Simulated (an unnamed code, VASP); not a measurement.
# Cross-check of CdS between VASP and the unnamed code, part 2 of 2

Wanted: the spread between two codes on one cell, functional and k mesh.  The structure shown is the end of the VASP relaxation below.

VASP 6.6.1 and the unnamed code.

So far: The starting structure; VASP: relaxation, RPBE.

### 3. The unnamed code: single point, RPBE

Level of this step: the unnamed code beside VASP: Kohn-Sham DFT, plane waves, RPBE (unnamed code).

The unnamed code runs on its default PAW (the set named soft_2) files.

The same cell, functional, mesh and smearing now go to the unnamed code, which takes its cutoff from its data sets.

File input.yaml:

```yaml
crystal:
  lattice:
    - [8.23072293, 0.0, 0.0]
    - [-4.11536147, 7.12801515, 0.0]
    - [0.0, 0.0, 22.20022321]
  atoms:
    - { symbol: S, position: [0.5, 0.0, 0.35720362] }
    - { symbol: S, position: [0.5, 0.5, 0.35720362] }
    - { symbol: S, position: [0.0, 0.0, 0.35720362] }
    - { symbol: S, position: [0.0, 0.5, 0.35720362] }
    - { symbol: S, position: [0.66666667, 0.83333333, 0.53562391] }
    - { symbol: S, position: [0.66666667, 0.33333333, 0.53562391] }
    - { symbol: S, position: [0.16666667, 0.83333333, 0.53562391] }
    - { symbol: S, position: [0.16666667, 0.33333333, 0.53562391] }
    - { symbol: Cd, position: [0.16666667, 0.83333333, 0.39504308] }
    - { symbol: Cd, position: [0.16666667, 0.33333333, 0.39504308] }
    - { symbol: Cd, position: [0.66666667, 0.83333333, 0.39504308] }
    - { symbol: Cd, position: [0.66666667, 0.33333333, 0.39504308] }
    - { symbol: Cd, position: [0.33333333, 0.66666667, 0.539972] }
    - { symbol: Cd, position: [0.33333333, 0.16666667, 0.539972] }
    - { symbol: Cd, position: [0.83333333, 0.66666667, 0.539972] }
    - { symbol: Cd, position: [0.83333333, 0.16666667, 0.539972] }
hamiltonian:
  xc: rpbe
  pseudopotentials: { kind: paw }
kpoints:
  mp_grid: { grid: [2, 2, 1] }
scf:
  occupations: { method: gaussian, width: 0.05 }
  n_extra_bands: 8
efield:
  axis: 3
  dipole_correction: true
  ramp_width: 0.04
output:
  forces: true
  eigenvalues: true
```

Command:

```bash
$ dft run input.yaml --threads 4 --pin off --max-ram 9216MiB --backend cpu --events-out ev --progress --plain --runs-dir out
```

Numbers of over 12 decimals in the logs are rounded to 6 here.

Output:

```text
scf.n_extra_bands = 8 over 104 filled bands (N_el = 208.0): the run solves 112 bands
Engine: dft, x86_64-unknown-linux-gnu
Pseudopotentials: kind: paw
Pseudopotential: S, paw, valence charge 6, recommended cutoff 420 eV (normal), S.paw
Pseudopotential: Cd, paw, valence charge 20, recommended cutoff 420 eV (normal), Cd.paw
Functional definition: RPBE
  parameter kappa = 0.804
  parameter beta = 0.066725
  exchange = rpbe_x(kappa = kappa, mu = beta*pi^2/3)
  correlation = pbe_c(beta = beta)
Crystal: 16 atoms, lattice volume = 1302.459 Å³
Basis set: ecut = 420 eV, 25521 PW (Γ), exchange–correlation on 120×120×300 points (8 copies of the dense FFT grid, shifted against one another)
Bands: 112, of which v1, the nominal top of the filled ones, is band 104 counted from 1 (103 counted from 0)
Symmetry: 24 space group operations
Space group: P3m1 (ITA 156), of the structure as read, at distance tolerance 1.1e-4 Å
k-points: 2 of 4
Non-local potential: S, projectors of the file, l = 0: 2, l = 1: 2, l = 2: 2
Non-local potential: Cd, projectors of the file, l = 0: 3, l = 1: 2, l = 2: 2, l = 3: 1
PAW form: soft (Blöchl's): semilocal exchange-correlation on the pseudo side does not see the compensation charge
PAW frozen core: S, regenerated for the run's functional, and the local potential with it (the file was generated under x = pbe(κ = 0.804, μ = 0.219515), c = pbe(β = 0.066725))
PAW frozen core: Cd, regenerated for the run's functional, and the local potential with it (the file was generated under x = pbe(κ = 0.804, μ = 0.219515), c = pbe(β = 0.066725))
PAW one-centre angular grid: S, 110 points (default); XC on 64 Gauss nodes
PAW one-centre angular grid: Cd, 590 points (default); XC on 64 Gauss nodes
Initial density: superposition of atomic densities (neutral atoms: chi_scale 0, normalization atom), corrected by the library's trained network
Initial wavefunctions: pseudopotential atomic-orbital guess
Functional: x = rpbe, c = pbe(β = 0.066725)
SCF iter   1: F=—  HF=-73352.294866 eV  |F-HF|=—  |Δ(HF+E_count)|=         —  Δρ=2.62e-3  dr2=3.71e-1  ethr=1.77e-3  p=0.844 e·Å  D=1.17e-1 V/Å  ΔV_dip=-2.60 eV  dr2_dipole=1.06e-1  V_vac-E_F(+/−)=3.47/6.07 eV  ⟨swp⟩=7.0  Hψ=1006  notcnv=0  defer=3
efield: sawtooth ramp at fractional position 0.9286 (placed from the atoms, in the widest stretch of the axis that holds none; the zero of the levels goes with the place), width 0.0400; the density the first Hamiltonian is built on has a dipole p = 0.844 e·Å; the dipole correction subtracts the counter field D = 1.17e-1 V/Å, which shifts the + side's vacuum level by -2.60 eV against the − side's; the planar-averaged density in the ramp window peaks in size at 3.8e-6 e/Å³
preconditioner: auto → Resta (q_TF=auto, 2.010 Å⁻¹)  ε∞=2.7  [insulator: Δε(μ)=0.306 eV  Ē_g=9.436 eV  σ=0.050 eV  W_gap=1.00  n_scr=188 (ndim 8)  ℏωp=12.3 eV  f_vac=0.661  D(μ)=0.00/eV (n_scr^D=0)  ε∞_Penn≈2.7  vacuum switching on, ρ_ref=6.5e-3 e/Å³]
SCF iter   2: F=—  HF=-73352.333194 eV  |F-HF|=—  |Δ(HF+E_count)|=   3.83e-2  Δρ=2.78e-3  dr2=9.82e-1  ethr=1.78e-4  p=1.114 e·Å  D=1.55e-1 V/Å  ΔV_dip=-3.44 eV  dr2_dipole=2.71e-1  V_vac-E_F(+/−)=2.91/6.35 eV  ⟨swp⟩=3.0  Hψ=410  notcnv=1  defer=5  recentre
preconditioner: auto → LDOS  [metal: Δε(μ)=0.000 eV  Ē_g=9.270 eV  σ=0.050 eV  W_gap=0.00  n_scr=188 (ndim 8)  ℏωp=12.3 eV  f_vac=0.662  D(μ)=11.28/eV (n_scr^D=50)  β→1.0]
SCF iter   3: F=—  HF=-73352.274093 eV  |F-HF|=—  |Δ(HF+E_count)|=   5.91e-2  Δρ=1.61e-3  dr2=2.27e-1  ethr=1.78e-4  p=0.890 e·Å  D=1.24e-1 V/Å  ΔV_dip=-2.75 eV  dr2_dipole=7.77e-2  V_vac-E_F(+/−)=3.41/6.16 eV  ⟨swp⟩=3.0  Hψ=278  notcnv=0  defer=5
SCF iter   4: F=—  HF=-73352.240538 eV  |F-HF|=—  |Δ(HF+E_count)|=   3.36e-2  Δρ=7.34e-4  dr2=5.85e-2  ethr=1.09e-4  p=1.006 e·Å  D=1.40e-1 V/Å  ΔV_dip=-3.10 eV  dr2_dipole=1.75e-2  V_vac-E_F(+/−)=3.20/6.30 eV  ⟨swp⟩=2.0  Hψ=283  notcnv=0  defer=7
SCF iter   5: F=—  HF=-73352.239080 eV  |F-HF|=—  |Δ(HF+E_count)|=   1.46e-3  Δρ=6.43e-4  dr2=6.09e-2  ethr=2.81e-5  p=1.061 e·Å  D=1.47e-1 V/Å  ΔV_dip=-3.27 eV  dr2_dipole=1.70e-2  V_vac-E_F(+/−)=3.09/6.37 eV  ⟨swp⟩=2.0  Hψ=239  notcnv=0  defer=7
SCF iter   6: F=—  HF=-73352.236619 eV  |F-HF|=—  |Δ(HF+E_count)|=   2.46e-3  Δρ=1.08e-4  dr2=1.17e-3  ethr=2.81e-5  p=1.051 e·Å  D=1.46e-1 V/Å  ΔV_dip=-3.24 eV  dr2_dipole=3.28e-4  V_vac-E_F(+/−)=3.12/6.36 eV  ⟨swp⟩=1.0  Hψ=217  notcnv=0  defer=7
SCF iter   7: F=—  HF=-73352.236626 eV  |F-HF|=—  |Δ(HF+E_count)|=   6.77e-6  Δρ=3.00e-5  dr2=2.43e-5  ethr=5.63e-7  p=1.050 e·Å  D=1.46e-1 V/Å  ΔV_dip=-3.24 eV  dr2_dipole=2.51e-6  V_vac-E_F(+/−)=3.12/6.36 eV  ⟨swp⟩=1.5  Hψ=232  notcnv=0  defer=7
SCF iter   8: F=—  HF=-73352.236685 eV  |F-HF|=—  |Δ(HF+E_count)|=   5.88e-5  Δρ=1.54e-5  dr2=7.34e-6  ethr=1.17e-8  p=1.049 e·Å  D=1.46e-1 V/Å  ΔV_dip=-3.24 eV  dr2_dipole=5.46e-7  V_vac-E_F(+/−)=3.13/6.36 eV  ⟨swp⟩=2.5  Hψ=354  notcnv=0  defer=7
SCF iter   9: F=—  HF=-73352.236688 eV  |F-HF|=—  |Δ(HF+E_count)|=   3.42e-6  Δρ=4.44e-6  dr2=6.08e-7  ethr=3.53e-9  p=1.049 e·Å  D=1.46e-1 V/Å  ΔV_dip=-3.24 eV  dr2_dipole=1.19e-8  V_vac-E_F(+/−)=3.13/6.36 eV  ⟨swp⟩=2.0  Hψ=264  notcnv=0  defer=7
SCF iter  10: F=—  HF=-73352.236689 eV  |F-HF|=—  |Δ(HF+E_count)|=   6.72e-7  Δρ=1.79e-6  dr2=1.97e-7  ethr=2.92e-10  p=1.049 e·Å  D=1.46e-1 V/Å  ΔV_dip=-3.24 eV  dr2_dipole=3.33e-8  V_vac-E_F(+/−)=3.13/6.36 eV  ⟨swp⟩=2.0  Hψ=361  notcnv=0  defer=7
SCF iter  11: F=-73352.236689 eV  HF=-73352.236689 eV  |F-HF|=2.50e-8  |Δ(HF+E_count)|=   2.55e-9  Δρ=7.10e-7  dr2=1.10e-8  ethr=4.81e-11  p=1.049 e·Å  D=1.46e-1 V/Å  ΔV_dip=-3.24 eV  dr2_dipole=1.85e-9  V_vac-E_F(+/−)=3.13/6.36 eV  ⟨swp⟩=10.0  Hψ=918  notcnv=0
SCF 1 converged in 11 iterations: F = -73352.236689 eV  dr2 = 1.10e-8
  greatest PAW one-centre occupation: 1.000 electrons in one spin orbital (limit 2), on the Cd atom at site 15 (counted from 0), in its partial waves of l = 0
SCF converged after 11 iterations
Free energy (F): -73352.236689 eV
Harris-Foulkes:  -73352.236689 eV  (|F-HF|=2.50e-8)
Internal energy: -73352.223969 eV  (E = F + TS)
E sigma→0 (E₀):  -73352.230329 eV
Entropy (-TS):   -0.012720 eV (-0.795 meV/atom)
Fermi energy:    -0.891311 eV
Dipole field:    D = 0.145756 V/Å  (p = 1.049126 e·Å, saw-weighted, corrected)
Work function:   Φ+ = 3.1266 eV   Φ− = 6.3624 eV
Levels:          The Fermi level and band energies are counted from a zero that moves with the ramp; work functions are not
--- Per-component energies (eV) ---
  E_band       = -5894.887741
  E_kinetic    = 4891.456644
  E_local      = -161587.812098  (includes V_loc(G=0)·N_el)
  E_nonlocal   = 483.556961
  E_hartree    = 78575.139592
  E_xc         = -2193.527234
  E_vxc        = -2468.273234  (∫ρ·V_xc dr)
  E_paw        = -37559.702947  (= ΣΔE_a)
  E_vpaw       = -4354.798751  (= ΣTr[D̂ρ^β])
  E_aug_tail   = 0.000125  (compensation charges beyond the density's cutoff)
  E_efield     = 0.076458  (sawtooth field / dipole correction)
  E_vefield    = -9.304711  (∫n·V_field dr)
  E_ewald      = 44039.778514
  E_core_change = -1.189983  (= ΣΔE_core)
  E_smearing   = -0.012720  (= −TS)
  E_closure    = -0.000000  (closes the sum)
  Σ components = -73352.236689   (vs F -73352.236689, Δ=0.00e0)
--- Forces (eV/Å), atoms counted from 1 ---
  atom   1  S      0.00000000     0.00000000     0.63734588
  atom   2  S      0.00000000     0.00000000     0.63734588
  atom   3  S      0.00000000     0.00000000     0.63734588
  atom   4  S      0.00000000     0.00000000     0.63734588
  atom   5  S      0.00000000     0.00000000     0.03770305
  atom   6  S      0.00000000     0.00000000     0.03770305
  atom   7  S      0.00000000     0.00000000     0.03770305
  atom   8  S      0.00000000     0.00000000     0.03770305
  atom   9  Cd    -0.00000000    -0.00000000    -0.68571653
  atom  10  Cd    -0.00000000    -0.00000000    -0.68571653
  atom  11  Cd    -0.00000000    -0.00000000    -0.68571653
  atom  12  Cd    -0.00000000    -0.00000000    -0.68571653
  atom  13  Cd    -0.00000000    -0.00000000     0.01066884
  atom  14  Cd    -0.00000000    -0.00000000     0.01066884
  atom  15  Cd    -0.00000000     0.00000000     0.01066884
  atom  16  Cd    -0.00000000    -0.00000000     0.01066884
  max |Σ_I F_I| component: 4.97e-6 eV/Å
--- Band table (eV) ---
  k-point 0: bands = [... 100 lower, -1.8121, -1.8121, -0.9324, -0.9324, -0.8669, 0.9967, 0.9967, 0.9967, ... 4 higher]
  k-point 1: bands = [... 100 lower, -1.7089, -1.7089, -1.4623, -1.4623, 0.5927, 0.5927, 1.5708, 1.5708, ... 4 higher]
```

It took 6.3 s on 4 threads of Intel Xeon Platinum 8488C (Sapphire Rapids), shared host; peak memory 1.8 GiB.

### 4. Differences

Known differences besides the PAW data sets themselves: the data sets hold 208 valence electrons in the unnamed code (default PAW (the set named soft_2) files) and 144 in VASP; the cutoff is 420 eV in the unnamed code and 400 eV in VASP (PREC = Normal, projectors in real space); the unnamed code makes its cores anew for this functional, VASP keeps those of its PBE data sets; VASP leaves aspherical gradient terms in its spheres out (LASPH is not set), the unnamed code keeps them. Total energies have different zeros and are not compared.

Forces on 10 of the 16 atoms, picked by the larger force of the two programs (eV/Å; atoms numbered as in POSCAR):

| atom | unnamed code x, y, z | VASP x, y, z |
| --- | --- | --- |
| S1 | 0.000, 0.000, 0.637 | 0.000, 0.000, 0.602 |
| S2 | 0.000, 0.000, 0.637 | 0.000, 0.000, 0.602 |
| S3 | 0.000, 0.000, 0.637 | 0.000, 0.000, 0.602 |
| S4 | 0.000, 0.000, 0.637 | 0.000, 0.000, 0.602 |
| S7 | 0.000, 0.000, 0.038 | 0.000, 0.000, 0.028 |
| S8 | 0.000, 0.000, 0.038 | 0.000, 0.000, 0.028 |
| Cd9 | 0.000, 0.000, -0.686 | 0.000, 0.000, -0.647 |
| Cd10 | 0.000, 0.000, -0.686 | 0.000, 0.000, -0.647 |
| Cd11 | 0.000, 0.000, -0.686 | 0.000, 0.000, -0.647 |
| Cd12 | 0.000, 0.000, -0.686 | 0.000, 0.000, -0.647 |

The forces differ by 16 meV/Å r.m.s., which is 6.1 % of the r.m.s. force of 0.26 eV/Å (both taken over all components, held atoms included).

### 5. Further runs

The difference is large enough to ask for its cause, so further runs change the set-up of one program at a time, as the table lists.

| run | r.m.s. force difference (% of the r.m.s. force) |
| --- | --- |
| as above | 6.1 |
| cores kept as stored, as VASP does | 6.2 |
| unnamed code's larger PAW set (cutoff 620 eV) | 5.3 |
| norm-conserving potentials (cutoff 1071 eV) | 7.1 |

### 6. Summary of results

* r.m.s. force difference (single point, RPBE): 6.1 % of the r.m.s. force

The r.m.s. force difference is 6.1 % of the r.m.s. force (single point, RPBE), beyond the 3 % picked in this series as the mark of a large difference. For single point, RPBE: no further run halves the r.m.s. force difference; only the unnamed code's side was varied, and the unnamed code's runs with other potentials lie closer to each other than to VASP, which for this quantity points to VASP's side; this was not tested here. How closely two codes agree says nothing of how well the functional describes the real material.

[Lines on the potential files, build, host, timing and source positions are cut from VASP's logs without a mark.]

[Logs are printed without paths, hosts, clocks, repeated set-up lines and the standing remarks that a program may print on its own settings, such as how far it seeks lower states.]

[Hosts, paths, dates, database ids (printed as entryN), source tags and the programs' standing remarks are cut or masked in the printed files.]
